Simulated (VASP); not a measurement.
# TlBi2 (P6/mmm) in VASP: single point with r2SCAN

Aim: the single point of TlBi2 with r2SCAN.

All numbers are computed with VASP 6.6.1; they aren't measurements. Logs are shortened: lines on timing, memory, paths and dates and some standing lists are left out, and cuts for length are marked.

## (1) The cell of the first run

The structure is hexagonal, space group P6/mmm (No. 191). The conventional cell has a = 5.821 Å, b = 5.821 Å, c = 3.465 Å, α = 90.00°, β = 90.00°, γ = 120.00°. Within 4.6 Å of Tl (site symmetry 6/mmm) lie 2 Tl at 3.46 Å and 12 Bi at 3.78 Å. Within 4.4 Å of Bi (site symmetry -6m2) lie 5 Bi at 3.36 to 3.46 Å and 6 Tl at 3.78 Å.

## (2) Single point, r2SCAN (33.90 Å³/atom)

File POSCAR:

```
TlBi2
1.0
    5.8214454784      0.0000000000      0.0000000000
   -2.9107227392      5.0415196710      0.0000000000
    0.0000000000      0.0000000000      3.4649293086
Tl Bi
1 2
Direct
    0.0000000000      0.0000000000      0.0000000000
    0.6666666667      0.3333333333      0.5000000000
    0.3333333333      0.6666666667      0.5000000000
```

File INCAR.step1:

```
  ALGO = Normal
  EDIFF = 1E-4
  ENCUT = 520
  GGA = PE
  ISMEAR = 0
  LASPH = True
  LCHARG = False
  LREAL = False
  LWAVE = True
  NBANDS = 28
  NELM = 100
  PREC = Accurate
  SIGMA = 0.1
```

File INCAR.step2:

```
  ALGO = Normal
  EDIFF = 1E-6
  ENCUT = 520
  ISIF = 2
  ISMEAR = 0
  ISTART = 1
  LASPH = True
  LCHARG = True
  LELF = True
  LMIXTAU = True
  LREAL = False
  LVHAR = True
  LWAVE = False
  METAGGA = R2SCAN
  NBANDS = 28
  NELM = 100
  PREC = Accurate
  SIGMA = 0.1
```

File KPOINTS:

```
k-points
0
Gamma
  12 12 12
```

Potentials or basis: VASP PAW PBE potentials, release 64 (Tl_d, Bi_d).

Launch:

```sh
> cat potpaw_PBE.64/Tl_d/POTCAR potpaw_PBE.64/Bi_d/POTCAR > POTCAR
> cp INCAR.step1 INCAR
> mpirun -np 1 vasp_std > vasp.out
> cp INCAR.step2 INCAR
> mpirun -np 1 vasp_std > vasp.out
```

OUTCAR:

```text
EDIFF = 1E-6
   ENCUT = 520
   ISIF = 2
   ISMEAR = 0
   ISTART = 1
   LASPH = True
   LREAL = False
   METAGGA = R2SCAN
   NELM = 100
   PREC = Accurate

 ion  position               nearest neighbor table
   1  0.000  0.000  0.000-   2 3.78   3 3.78   2 3.78   3 3.78   3 3.78   3 3.78   2 3.78   2 3.78
                             2 3.78   2 3.78   3 3.78   3 3.78
   2  0.667  0.333  0.500-   3 3.36   3 3.36   3 3.36   1 3.78   1 3.78   1 3.78   1 3.78   1 3.78
                             1 3.78
   3  0.333  0.667  0.500-   2 3.36   2 3.36   2 3.36   1 3.78   1 3.78   1 3.78   1 3.78   1 3.78
                             1 3.78

  LATTYP: Found a hexagonal cell.
 ALAT       =     5.8214454784
 C/A-ratio  =     0.5952008520

  Lattice vectors:

 A1 = (   5.8214454784,   0.0000000000,   0.0000000000)
 A2 = (  -2.9107227392,   5.0415196710,   0.0000000000)
 A3 = (   0.0000000000,   0.0000000000,   3.4649293086)

Analysis of symmetry for initial positions (statically):
=====================================================================
 Subroutine PRICEL returns:
 Original cell was already a primitive cell.

 Routine SETGRP: Setting up the symmetry group for a
 hexagonal supercell.

 Subroutine GETGRP returns: Found 24 space group operations
 (whereof 24 operations were pure point group operations)
 out of a pool of 24 trial point group operations.

The static configuration has the point symmetry D_6h.

Analysis of symmetry for dynamics (positions and initial velocities):
=====================================================================
 Subroutine PRICEL returns:
 Original cell was already a primitive cell.

 Routine SETGRP: Setting up the symmetry group for a
 hexagonal supercell.

 Subroutine GETGRP returns: Found 24 space group operations
 (whereof 24 operations were pure point group operations)
 out of a pool of 24 trial point group operations.

The dynamic configuration has the point symmetry D_6h.

 Subroutine INISYM returns: Found 24 space group operations
 (whereof 24 operations are pure point group operations),
 and found     1 'primitive' translations

----------------------------------------------------------------------------------------

                                     Primitive cell
[... 88 lines left out ...]
   LNONCOLLINEAR =      F non collinear calculations
   LSORBIT =      F    spin-orbit coupling
   LASPH  =      T    aspherical Exc in radial PAW
   ENCUT  =  520.0 eV  38.22 Ry    6.18 a.u.  10.82 10.82  6.44*2*pi/ulx,y,z
   NELM   =    100;   NELMIN=  2; NELMDL=  0     # of ELM steps
   EDIFF  = 0.1E-05   stopping-criterion for ELM
   LREAL  =      F    real-space projection
   EDIFFG = 0.1E-04   stopping-criterion for IOM
   NSW    =      0    number of steps for IOM
   IBRION =     -1    ionic relax: 0-MD 1-quasi-New 2-CG
   NFREE  =      0    steps in history (QN), initial steepest desc. (CG)
   ISIF   =      2    stress and relaxation
   ISYM   =      2    0-nonsym 1-usesym 2-fastsym
   POTIM  = 0.5000    time-step for ionic-motion
   TEBEG  =    0.0;   TEEND  =   0.0 temperature during run
   PSTRESS=    0.0 pullay stress
   NELECT =      43.0000    total number of electrons
   NUPDOWN=      -1.0000    fix difference up-down
   EMIN   =  10.00;   EMAX   =-10.00  energy-range for DOS
   EFERMI =   0.00;   METHOD = LEGACY
   ISMEAR =     0;   SIGMA  =   0.10  broadening in eV -4-tet -1-fermi 0-gaus
   EFERMI_NEDOS =   21; number of points for ismear=-14 and -15
   IALGO  =     38    algorithm
   IMIX   =      4    mixing-type and parameters
     AMIX     =   0.40;   BMIX     =  1.00
     AMIX_MAG =   1.60;   BMIX_MAG =  1.00
  volume/ion in A,a.u.               =      33.90       228.75
  Fermi-wavevector in a.u.,A,eV,Ry     =   1.228765  2.322029 20.542932  1.509863
  Thomas-Fermi vector in A             =   2.363678
   LORBIT       =      0    0 simple, 1 ext, 2 COOP (PROOUT), +10 PAW based schemes
   METAGGA = R2SCAN    functional components
   LHFCALC =     F    Hartree Fock is set to
   AEXX    =    0.0000 exact exchange contribution
   IVDW    =     0    specifies the selected vdW correction
   LEPSILON=     F    determine dielectric tensor
   LRPA    =     F    only Hartree local field effects (RPA)
 non-spin polarized calculation
 Gauss-broadening in eV      SIGMA  =   0.10
  energy-cutoff  :      520.00
  volume of cell :      101.69
 maximum number of plane-waves:      2761
 NGX is ok and might be reduce to    48
   NGX = 21   NGY = 21   NGZ = 13

 number of electron      42.9999991 magnetization

 Free energy of the ion-electron system (eV)
  ---------------------------------------------------
  ext. energy  EPLUGINS =         0.00000000
  ---------------------------------------------------
  free energy    TOTEN  =      -170.06570625 eV

  energy without entropy =     -170.05407730  energy(sigma->0) =     -170.05989177

 E-fermi :   6.2634     XC(G=0): -10.3309

 val. band max:        6.2539846076   @ k =   0.2500   0.1667   0.5000
 cond. band min:       6.2635836296   @ k =   0.5000  -0.0000   0.2500
 fundamental gap:      0.0095990220
 Fermi energy:         6.2633504397

 k-point     1 :       0.0000    0.0000    0.0000
  band No.  band energies     occupation
      1     -17.4107      2.00000
      2     -17.3469      2.00000
      3     -17.3469      2.00000
      4     -17.3194      2.00000
      5     -17.2752      2.00000
      6     -17.2752      2.00000
[... 733 lines left out ...]
     27      12.7166      0.00000
     28      14.5335      0.00000

 [... further k-points ...]

------------------------ aborting loop because EDIFF is reached ----------------------------------------

  FORCE on cell =-STRESS in cart. coord.  units (eV):
  Direction    XX          YY          ZZ          XY          YZ          ZX
  --------------------------------------------------------------------------------------
  -------------------------------------------------------------------------------------
  Total       -1.4434331     -1.4434331     -1.3641289      0.0000000     -0.0000000      0.0000000
  in kB      -22.7415763    -22.7415763    -21.4921221      0.0000000     -0.0000000      0.0000000
  external PRESSURE =     -22.3250916 kB  Pullay stress =       0.0000000 kB

 VOLUME and BASIS-vectors are now :
 -----------------------------------------------------------------------------
  energy-cutoff  :      520.00
  volume of cell :      101.69
      direct lattice vectors                 reciprocal lattice vectors
     5.821445478  0.000000000  0.000000000     0.171778642  0.099176445  0.000000000
    -2.910722739  5.041519671  0.000000000     0.000000000  0.198352891  0.000000000
     0.000000000  0.000000000  3.464929309     0.000000000  0.000000000  0.288606177

 POSITION                                       TOTAL-FORCE (eV/Angst)
 -----------------------------------------------------------------------------------
      0.00000      0.00000      0.00000        -0.000000      0.000000      0.000000
      2.91072      1.68051      1.73246        -0.000000      0.000000     -0.000000
     -0.00000      3.36101      1.73246         0.000000      0.000000      0.000000
 -----------------------------------------------------------------------------------
    total drift:                               -0.000000      0.000000     -0.000000

  FREE ENERGIE OF THE ION-ELECTRON SYSTEM (eV)
  ---------------------------------------------------
  free  energy   TOTEN  =      -170.0657062463 eV

  energy  without entropy=     -170.0540772956  energy(sigma->0) =     -170.05989177
```

OUTCAR.step1:

```text
EDIFF = 1E-4
   ENCUT = 520
   GGA = PE
   ISMEAR = 0
[... 974 lines left out ...]
      0.00000      0.00000      0.00000        -0.000000      0.000000      0.000000
      2.91072      1.68051      1.73246        -0.000000      0.000000      0.000000
     -0.00000      3.36101      1.73246         0.000000      0.000000      0.000000
 -----------------------------------------------------------------------------------
    total drift:                               -0.000000      0.000000     -0.000000

  FREE ENERGIE OF THE ION-ELECTRON SYSTEM (eV)
  ---------------------------------------------------
  free  energy   TOTEN  =       -10.0170726369 eV

  energy  without entropy=      -10.0047945565  energy(sigma->0) =      -10.01093360
```

OSZICAR.step1:

```text
N       E                     dE             d eps       ncg     rms          rms(c)
DAV:   1     0.420891932036E+03    0.42089E+03   -0.22199E+04  7448   0.170E+03
DAV:   2     0.267004892770E+02   -0.39419E+03   -0.38655E+03  7508   0.463E+02
DAV:   3    -0.869109745171E+01   -0.35392E+02   -0.34815E+02  8660   0.152E+02
DAV:   4    -0.997687048353E+01   -0.12858E+01   -0.12799E+01  8284   0.294E+01
DAV:   5    -0.100395047863E+02   -0.62634E-01   -0.62627E-01 10460   0.623E+00    0.179E+00
DAV:   6    -0.100190185242E+02    0.20486E-01   -0.55693E-02  8516   0.200E+00    0.126E+00
DAV:   7    -0.100169440419E+02    0.20745E-02   -0.26600E-02  8180   0.142E+00    0.436E-01
DAV:   8    -0.100170524596E+02   -0.10842E-03   -0.28625E-03  7932   0.394E-01    0.453E-02
DAV:   9    -0.100170726369E+02   -0.20177E-04   -0.16347E-04  6228   0.978E-02
   1 F= -.10017073E+02 E0= -.10010934E+02  d E =-.122781E-01
```

Wall time 33 min (1 thread of AMD EPYC (Zen 3), shared host); peak memory 0.47 GiB.

What came out:

- Free energy: -170.0657 eV
- Pressure: -2.2 GPa
- Band gap on the k mesh: zero (an odd number of electrons rules out a gap without spin polarisation)

Caveat: the PAW data sets were made with another functional, which shifts forces and pressure a little; spin-orbit coupling is left out, which moves the levels of the heavy elements.
